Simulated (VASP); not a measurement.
# Ta2O5 (Pmmm) in VASP: further runs

Ta2O5 is run at these levels: r2SCAN; tasks: single point.

Program: VASP 6.6.1. These are calculated values, not measurements. Logs are shortened: lines on timing, memory, paths and dates and some standing lists are left out, and cuts for length are marked.

## (1) The cell of the first run

Symmetry: Pmmm, No. 47, orthorhombic system. Conventional cell: a = 3.574 Å, b = 3.761 Å, c = 6.295 Å, α = 90.00°, β = 90.00°, γ = 90.00°. Ta (site symmetry mmm) has 6 O at 1.88 to 2.11 Å within 2.5 Å. Within 2.4 Å of Ta (site symmetry mmm) lie 6 O at 1.79 to 2.02 Å. O (site symmetry mmm) has 2 Ta at 1.88 Å within 2.5 Å. Within 2.9 Å of O (site symmetry mm2) lie 3 Ta at 2.02 to 2.11 Å and 9 O at 2.26 to 2.83 Å. O (site symmetry mmm) has 2 Ta at 1.88 Å and 4 O at 2.59 Å within 2.6 Å. Within 2.4 Å of O (site symmetry mmm) lie 2 Ta at 1.79 Å.

## (2) Single point, r2SCAN (strain -0.025 along x and y, -0.025 along z)

Contents of POSCAR:

```
Ta2O5
1.0
    3.5740115503      0.0000000000      0.0000000000
    0.0000000000      3.7609130111      0.0000000000
    0.0000000000      0.0000000000      6.2947830374
Ta O
2 5
Direct
    0.5000000000      0.0000000000      0.5000000000
    0.0000000000      0.0000000000      0.0000000000
    0.5000000000      0.5000000000      0.5000000000
    0.0000000000      0.0000000000      0.6796671575
    0.0000000000      0.5000000000      0.0000000000
    0.5000000000      0.0000000000      0.0000000000
    0.0000000000      0.0000000000      0.3203328425
```

Contents of INCAR.step1:

```
PREC = Accurate ; ENCUT = 520
ISMEAR = 0 ; SIGMA = 0.05
LREAL = F ; LASPH = T
NELM = 60 ; NBANDS = 35
GGA = PE ; ALGO = Normal
EDIFF = 1E-4 ; LWAVE = T
LCHARG = F
```

Contents of INCAR.step2:

```
PREC = Accurate ; ENCUT = 520
EDIFF = 1E-6 ; ISMEAR = 0
SIGMA = 0.05 ; LREAL = F
LASPH = T ; NELM = 60
ALGO = Normal ; ISIF = 2
LWAVE = F ; LCHARG = F
METAGGA = R2SCAN ; LMIXTAU = T
NBANDS = 35 ; ISTART = 1
```

Contents of KPOINTS:

```
Automatic mesh
0
Gamma
  8 8 4
```

Potentials or basis: VASP PAW PBE potentials, release 64 (Ta_pv, O).

Command:

```bash
> cat potpaw_PBE.64/Ta_pv/POTCAR potpaw_PBE.64/O/POTCAR > POTCAR
> cp INCAR.step1 INCAR
> mpirun -np 1 vasp_std > vasp.out
> cp INCAR.step2 INCAR
> mpirun -np 1 vasp_std > vasp.out
```

OUTCAR:

```text
PREC = Accurate
   ENCUT = 520
   EDIFF = 1E-6
   ISMEAR = 0
   LREAL = F
   LASPH = T
   NELM = 60
   ISIF = 2
   METAGGA = R2SCAN
   ISTART = 1

 ion  position               nearest neighbor table
   1  0.500  0.000  0.500-   3 1.88   3 1.88   7 2.11   4 2.11   4 2.11   7 2.11
   2  0.000  0.000  0.000-   6 1.79   6 1.79   5 1.88   5 1.88   4 2.02   7 2.02
   3  0.500  0.500  0.500-   1 1.88   1 1.88
   4  0.000  0.000  0.680-   2 2.02   1 2.11   1 2.11
   5  0.000  0.500  0.000-   2 1.88   2 1.88
   6  0.500  0.000  0.000-   2 1.79   2 1.79
   7  0.000  0.000  0.320-   2 2.02   1 2.11   1 2.11

  LATTYP: Found a simple orthorhombic cell.
 ALAT       =     3.5740115503
 B/A-ratio  =     1.0522945878
 C/A-ratio  =     1.7612654433

  Lattice vectors:

 A1 = (   3.5740115503,   0.0000000000,   0.0000000000)
 A2 = (   0.0000000000,   3.7609130111,   0.0000000000)
 A3 = (   0.0000000000,   0.0000000000,   6.2947830374)

Analysis of symmetry for initial positions (statically):
=====================================================================
 Subroutine PRICEL returns:
 Original cell was already a primitive cell.

 Routine SETGRP: Setting up the symmetry group for a
 simple orthorhombic supercell.

 Subroutine GETGRP returns: Found  8 space group operations
 (whereof  8 operations were pure point group operations)
 out of a pool of  8 trial point group operations.

The static configuration has the point symmetry D_2h.

Analysis of symmetry for dynamics (positions and initial velocities):
=====================================================================
 Subroutine PRICEL returns:
 Original cell was already a primitive cell.

 Routine SETGRP: Setting up the symmetry group for a
 simple orthorhombic supercell.

 Subroutine GETGRP returns: Found  8 space group operations
 (whereof  8 operations were pure point group operations)
 out of a pool of  8 trial point group operations.

The dynamic configuration has the point symmetry D_2h.

 Subroutine INISYM returns: Found  8 space group operations
 (whereof  8 operations are pure point group operations),
 and found     1 'primitive' translations

----------------------------------------------------------------------------------------

                                     Primitive cell

  volume of cell :      84.6116

  direct lattice vectors                    reciprocal lattice vectors
[... 96 lines left out ...]
   NELM   =     60;   NELMIN=  2; NELMDL=  0     # of ELM steps
   EDIFF  = 0.1E-05   stopping-criterion for ELM
   LREAL  =      F    real-space projection
   EDIFFG = 0.1E-04   stopping-criterion for IOM
   NSW    =      0    number of steps for IOM
   IBRION =     -1    ionic relax: 0-MD 1-quasi-New 2-CG
   NFREE  =      0    steps in history (QN), initial steepest desc. (CG)
   ISIF   =      2    stress and relaxation
   ISYM   =      2    0-nonsym 1-usesym 2-fastsym
   POTIM  = 0.5000    time-step for ionic-motion
   TEBEG  =    0.0;   TEEND  =   0.0 temperature during run
   PSTRESS=    0.0 pullay stress
   NELECT =      52.0000    total number of electrons
   NUPDOWN=      -1.0000    fix difference up-down
   EMIN   =  10.00;   EMAX   =-10.00  energy-range for DOS
   EFERMI =   0.00;   METHOD = LEGACY
   ISMEAR =     0;   SIGMA  =   0.05  broadening in eV -4-tet -1-fermi 0-gaus
   EFERMI_NEDOS =   21; number of points for ismear=-14 and -15
   IALGO  =     38    algorithm
   IMIX   =      4    mixing-type and parameters
     AMIX     =   0.40;   BMIX     =  1.00
     AMIX_MAG =   1.60;   BMIX_MAG =  1.00
  volume/ion in A,a.u.               =      12.09        81.57
  Fermi-wavevector in a.u.,A,eV,Ry     =   1.391872  2.630257 26.358668  1.937307
  Thomas-Fermi vector in A             =   2.515669
   LORBIT       =      0    0 simple, 1 ext, 2 COOP (PROOUT), +10 PAW based schemes
   METAGGA = R2SCAN    functional components
   LHFCALC =     F    Hartree Fock is set to
   AEXX    =    0.0000 exact exchange contribution
   IVDW    =     0    specifies the selected vdW correction
   LEPSILON=     F    determine dielectric tensor
   LRPA    =     F    only Hartree local field effects (RPA)
 non-spin polarized calculation
 Gauss-broadening in eV      SIGMA  =   0.05
  energy-cutoff  :      520.00
  volume of cell :       84.61
 maximum number of plane-waves:      2303
 NGX is ok and might be reduce to    28
   NGX = 13   NGY = 13   NGZ = 23

 number of electron      51.9999993 magnetization

 Free energy of the ion-electron system (eV)
  ---------------------------------------------------
  ext. energy  EPLUGINS =         0.00000000
  ---------------------------------------------------
  free energy    TOTEN  =      -145.75638808 eV

  energy without entropy =     -145.75638808  energy(sigma->0) =     -145.75638808

 E-fermi :   3.0099     XC(G=0): -11.5284

 val. band max:        2.6905271598   @ k =   0.5000   0.5000   0.5000
 cond. band min:       3.4310744296   @ k =   0.5000   0.0000   0.0000
 fundamental gap:      0.7405472698
 Fermi energy:         3.0099103296

 k-point     1 :       0.0000    0.0000    0.0000
  band No.  band energies     occupation
      1     -35.0494      2.00000
      2     -34.8211      2.00000
      3     -34.6112      2.00000
      4     -32.7354      2.00000
      5     -32.5091      2.00000
      6     -32.2958      2.00000
[... 901 lines left out ...]
     34      11.5053      0.00000
     35      12.1748      0.00000

 [... further k-points ...]
[... 5 lines left out ...]
  --------------------------------------------------------------------------------------
  -------------------------------------------------------------------------------------
  Total       14.9878567     15.3319193      7.9348557      0.0000000      0.0000000      0.0000000
  in kB      283.8050435    290.3200982    150.2517745      0.0000000      0.0000000      0.0000000
  external PRESSURE =     241.4589721 kB  Pullay stress =       0.0000000 kB

 VOLUME and BASIS-vectors are now :
 -----------------------------------------------------------------------------
  energy-cutoff  :      520.00
  volume of cell :       84.61
      direct lattice vectors                 reciprocal lattice vectors
     3.574011550  0.000000000  0.000000000     0.279797641  0.000000000  0.000000000
     0.000000000  3.760913011  0.000000000     0.000000000  0.265892882  0.000000000
     0.000000000  0.000000000  6.294783037     0.000000000  0.000000000  0.158861710

 POSITION                                       TOTAL-FORCE (eV/Angst)
 -----------------------------------------------------------------------------------
      1.78701      0.00000      3.14739         0.000000     -0.000000      0.000000
      0.00000      0.00000      0.00000         0.000000     -0.000000      0.000000
      1.78701      1.88046      3.14739         0.000000     -0.000000      0.000000
      0.00000      0.00000      4.27836        -0.000000     -0.000000     -0.138555
      0.00000      1.88046      0.00000         0.000000     -0.000000      0.000000
      1.78701      0.00000      0.00000         0.000000     -0.000000      0.000000
      0.00000      0.00000      2.01643         0.000000      0.000000      0.138555
 -----------------------------------------------------------------------------------
    total drift:                                0.000000      0.000000      0.000000

  FREE ENERGIE OF THE ION-ELECTRON SYSTEM (eV)
  ---------------------------------------------------
  free  energy   TOTEN  =      -145.7563880751 eV

  energy  without entropy=     -145.7563880751  energy(sigma->0) =     -145.75638808
```

Run time: 7.8 min. Hardware: 1 thread of AMD EPYC 9R45 (Zen 5), shared host; peak memory 0.28 GiB.

What came out:

- Free energy: -145.7564 eV
- Pressure: 24.1 GPa
- Largest force: 0.139 eV/Å
- Band gap on the k mesh: 0.74 eV (least direct gap 1.08 eV)

Forces on the atoms (eV/Å):
```
Ta   0.000  0.000  0.000
Ta   0.000  0.000  0.000
O    0.000  0.000  0.000
O    0.000  0.000 -0.139
O    0.000  0.000  0.000
O    0.000  0.000  0.000
O    0.000  0.000  0.139
```

Caveat: the cell differs from its parent crystal (strain -0.025 along x and y, -0.025 along z); the stress differs along the axes, from 15 to 29 GPa; the PAW data sets were made with another functional, which shifts forces and pressure a little; spin-orbit coupling is left out, which moves the levels of the heavy elements. A k mesh can miss the band edges.

## (3) Single point, r2SCAN (strain -0.050 along x and y, +0.050 along z)

POSCAR: that of step 2 with these lines changed.

```diff
@@ -2,5 +2,5 @@
 1.0
-    3.5740115503      0.0000000000      0.0000000000
-    0.0000000000      3.7609130111      0.0000000000
-    0.0000000000      0.0000000000      6.2947830374
+    3.4823702285      0.0000000000      0.0000000000
+    0.0000000000      3.6644793442      0.0000000000
+    0.0000000000      0.0000000000      6.7789971172
 Ta O
```

Contents of INCAR.step1:

```
SYSTEM = Ta2O5
PREC = Accurate
ENCUT = 520
ISMEAR = 0
SIGMA = 0.05
LREAL = .False.
LASPH = .True.
NELM = 100
NBANDS = 35
GGA = PE
ALGO = Normal
EDIFF = 1E-4
LWAVE = .True.
LCHARG = .False.
```

Contents of INCAR.step2:

```
SYSTEM = Ta2O5
PREC = Accurate
ENCUT = 520
EDIFF = 1E-7
ISMEAR = 0
SIGMA = 0.05
LREAL = .False.
LASPH = .True.
NELM = 100
ALGO = Normal
ISIF = 2
LWAVE = .False.
LCHARG = .False.
METAGGA = R2SCAN
LMIXTAU = .True.
NBANDS = 35
ISTART = 1
```

Contents of KPOINTS:

```
regular mesh
0
Gamma
  8 8 4
  0 0 0
```

Potentials or basis: VASP PAW PBE potentials, release 64 (Ta_pv, O).

Command:

```bash
> cat potpaw_PBE.64/Ta_pv/POTCAR potpaw_PBE.64/O/POTCAR > POTCAR
> cp INCAR.step1 INCAR
> mpirun -np 1 vasp_std > vasp.out
> cp INCAR.step2 INCAR
> mpirun -np 1 vasp_std > vasp.out
```

OUTCAR:

```text
SYSTEM = Ta2O5
   PREC = Accurate
   ENCUT = 520
   EDIFF = 1E-7
   ISMEAR = 0
   LREAL = .False.
   LASPH = .True.
   NELM = 100
   ISIF = 2
   METAGGA = R2SCAN
   ISTART = 1

 ion  position               nearest neighbor table
   1  0.500  0.000  0.500-   3 1.83   3 1.83   7 2.12   4 2.12   4 2.12   7 2.12
   2  0.000  0.000  0.000-   6 1.74   6 1.74   5 1.83   5 1.83   4 2.17   7 2.17
   3  0.500  0.500  0.500-   1 1.83   1 1.83
   4  0.000  0.000  0.680-   1 2.12   1 2.12   2 2.17
   5  0.000  0.500  0.000-   2 1.83   2 1.83
   6  0.500  0.000  0.000-   2 1.74   2 1.74
   7  0.000  0.000  0.320-   1 2.12   1 2.12   2 2.17

  LATTYP: Found a simple orthorhombic cell.
 ALAT       =     3.4823702285
 B/A-ratio  =     1.0522945878
 C/A-ratio  =     1.9466618057

  Lattice vectors:

 A1 = (   3.4823702285,   0.0000000000,   0.0000000000)
 A2 = (   0.0000000000,   3.6644793442,   0.0000000000)
 A3 = (   0.0000000000,   0.0000000000,   6.7789971172)

Analysis of symmetry for initial positions (statically):
=====================================================================
 Subroutine PRICEL returns:
 Original cell was already a primitive cell.

 Routine SETGRP: Setting up the symmetry group for a
 simple orthorhombic supercell.

 Subroutine GETGRP returns: Found  8 space group operations
 (whereof  8 operations were pure point group operations)
 out of a pool of  8 trial point group operations.

The static configuration has the point symmetry D_2h.

Analysis of symmetry for dynamics (positions and initial velocities):
=====================================================================
 Subroutine PRICEL returns:
 Original cell was already a primitive cell.

 Routine SETGRP: Setting up the symmetry group for a
 simple orthorhombic supercell.

 Subroutine GETGRP returns: Found  8 space group operations
[... 129 lines left out ...]
   EFERMI_NEDOS =   21; number of points for ismear=-14 and -15
   IALGO  =     38    algorithm
   IMIX   =      4    mixing-type and parameters
     AMIX     =   0.40;   BMIX     =  1.00
     AMIX_MAG =   1.60;   BMIX_MAG =  1.00
  volume/ion in A,a.u.               =      12.36        83.40
  Fermi-wavevector in a.u.,A,eV,Ry     =   1.381630  2.610902 25.972177  1.908901
  Thomas-Fermi vector in A             =   2.506396
   LORBIT       =      0    0 simple, 1 ext, 2 COOP (PROOUT), +10 PAW based schemes
   METAGGA = R2SCAN    functional components
   LHFCALC =     F    Hartree Fock is set to
   AEXX    =    0.0000 exact exchange contribution
   IVDW    =     0    specifies the selected vdW correction
   LEPSILON=     F    determine dielectric tensor
   LRPA    =     F    only Hartree local field effects (RPA)
 non-spin polarized calculation
 Gauss-broadening in eV      SIGMA  =   0.05
  energy-cutoff  :      520.00
  volume of cell :       86.51
 maximum number of plane-waves:      2353
 NGX is ok and might be reduce to    28
   NGX = 13   NGY = 13   NGZ = 25

 number of electron      51.9999988 magnetization

 Free energy of the ion-electron system (eV)
  ---------------------------------------------------
  ext. energy  EPLUGINS =         0.00000000
  ---------------------------------------------------
  free energy    TOTEN  =      -144.81563343 eV

  energy without entropy =     -144.81563343  energy(sigma->0) =     -144.81563343

 E-fermi :   2.6142     XC(G=0): -11.3588

 val. band max:        2.3649767317   @ k =   0.5000   0.5000   0.5000
 cond. band min:       3.5820348464   @ k =   0.5000   0.0000   0.0000
 fundamental gap:      1.2170581147
 Fermi energy:         2.6141982261

 k-point     1 :       0.0000    0.0000    0.0000
  band No.  band energies     occupation
      1     -34.8414      2.00000
      2     -34.7932      2.00000
      3     -34.4788      2.00000
      4     -33.1204      2.00000
      5     -32.6783      2.00000
      6     -32.6630      2.00000
[... 901 lines left out ...]
     34      11.4208      0.00000
     35      11.8715      0.00000

 [... further k-points ...]
[... 5 lines left out ...]
  --------------------------------------------------------------------------------------
  -------------------------------------------------------------------------------------
  Total       23.6967063     30.7164387     -3.4286335      0.0000000      0.0000000      0.0000000
  in kB      438.8801113    568.8906229    -63.5007688      0.0000000      0.0000000      0.0000000
  external PRESSURE =     314.7566551 kB  Pullay stress =       0.0000000 kB

 VOLUME and BASIS-vectors are now :
 -----------------------------------------------------------------------------
  energy-cutoff  :      520.00
  volume of cell :       86.51
      direct lattice vectors                 reciprocal lattice vectors
     3.482370229  0.000000000  0.000000000     0.287160737  0.000000000  0.000000000
     0.000000000  3.664479344  0.000000000     0.000000000  0.272890063  0.000000000
     0.000000000  0.000000000  6.778997117     0.000000000  0.000000000  0.147514445

 POSITION                                       TOTAL-FORCE (eV/Angst)
 -----------------------------------------------------------------------------------
      1.74119      0.00000      3.38950         0.000000      0.000000     -0.000000
      0.00000      0.00000      0.00000         0.000000      0.000000     -0.000000
      1.74119      1.83224      3.38950         0.000000      0.000000     -0.000000
      0.00000      0.00000      4.60746         0.000000     -0.000000      0.429244
      0.00000      1.83224      0.00000         0.000000      0.000000     -0.000000
      1.74119      0.00000      0.00000         0.000000      0.000000     -0.000000
      0.00000      0.00000      2.17154         0.000000      0.000000     -0.429244
 -----------------------------------------------------------------------------------
    total drift:                                0.000000      0.000000      0.000000

  FREE ENERGIE OF THE ION-ELECTRON SYSTEM (eV)
  ---------------------------------------------------
  free  energy   TOTEN  =      -144.8156334266 eV

  energy  without entropy=     -144.8156334266  energy(sigma->0) =     -144.81563343
```

OUTCAR.step1:

```text
SYSTEM = Ta2O5
   PREC = Accurate
   ENCUT = 520
   ISMEAR = 0
   LREAL = .False.
   LASPH = .True.
[... 1155 lines left out ...]
      0.00000      1.83224      0.00000        -0.000000      0.000000      0.000000
      1.74119      0.00000      0.00000        -0.000000      0.000000      0.000000
      0.00000      0.00000      2.17154         0.000000      0.000000     -0.455588
 -----------------------------------------------------------------------------------
    total drift:                                0.000000      0.000000      0.000000

  FREE ENERGIE OF THE ION-ELECTRON SYSTEM (eV)
  ---------------------------------------------------
  free  energy   TOTEN  =       -64.3787452400 eV

  energy  without entropy=      -64.3787452400  energy(sigma->0) =      -64.37874524
```

OSZICAR.step1:

```text
N       E                     dE             d eps       ncg     rms          rms(c)
DAV:   1     0.471426824485E+03    0.47143E+03   -0.29373E+04  5258   0.149E+03
DAV:   2    -0.468971310085E+02   -0.51832E+03   -0.50233E+03  6333   0.424E+02
DAV:   3    -0.795935254014E+02   -0.32696E+02   -0.32513E+02  6092   0.110E+02
DAV:   4    -0.800003520114E+02   -0.40683E+00   -0.40627E+00  6416   0.134E+01
DAV:   5    -0.800055212606E+02   -0.51692E-02   -0.51684E-02  6230   0.145E+00    0.598E+01
DAV:   6    -0.647739814848E+02    0.15232E+02   -0.62641E+01  6139   0.520E+01    0.223E+01
DAV:   7    -0.644997924795E+02    0.27419E+00   -0.34202E+00  6310   0.116E+01    0.139E+01
DAV:   8    -0.643938760390E+02    0.10592E+00   -0.49454E-01  6141   0.533E+00    0.146E+00
DAV:   9    -0.643791367008E+02    0.14739E-01   -0.60138E-02  6119   0.171E+00    0.652E-01
DAV:  10    -0.643784461474E+02    0.69055E-03   -0.13374E-02  6209   0.740E-01    0.335E-01
DAV:  11    -0.643786926705E+02   -0.24652E-03   -0.19792E-03  6315   0.300E-01    0.117E-01
DAV:  12    -0.643787452400E+02   -0.52570E-04   -0.20102E-04  5357   0.967E-02
   1 F= -.64378745E+02 E0= -.64378745E+02  d E =-.122482E-10
```

It took 8.4 min on 1 thread of AMD EPYC 9R45 (Zen 5), shared host; peak memory 0.29 GiB.

What came out:

* Free energy: -144.8156 eV
* Pressure: 31.5 GPa
* Largest force: 0.429 eV/Å
* Band gap on the k mesh: 1.22 eV (least direct gap 1.88 eV)

Forces on the atoms (eV/Å):
```
Ta   0.000  0.000  0.000
Ta   0.000  0.000  0.000
O    0.000  0.000  0.000
O    0.000  0.000  0.429
O    0.000  0.000  0.000
O    0.000  0.000  0.000
O    0.000  0.000 -0.429
```

Stress tensor (GPa, compression positive):
```
43.89  0.00  0.00
 0.00 56.89  0.00
 0.00  0.00 -6.35
```

Caveat: the cell differs from its parent crystal (strain -0.050 along x and y, +0.050 along z); the stress differs along the axes, from -6 to 57 GPa; the PAW data sets were made with another functional, which shifts forces and pressure a little; spin-orbit coupling is left out, which moves the levels of the heavy elements. A k mesh can miss the band edges.

(Part 1 of 2 ends here.)
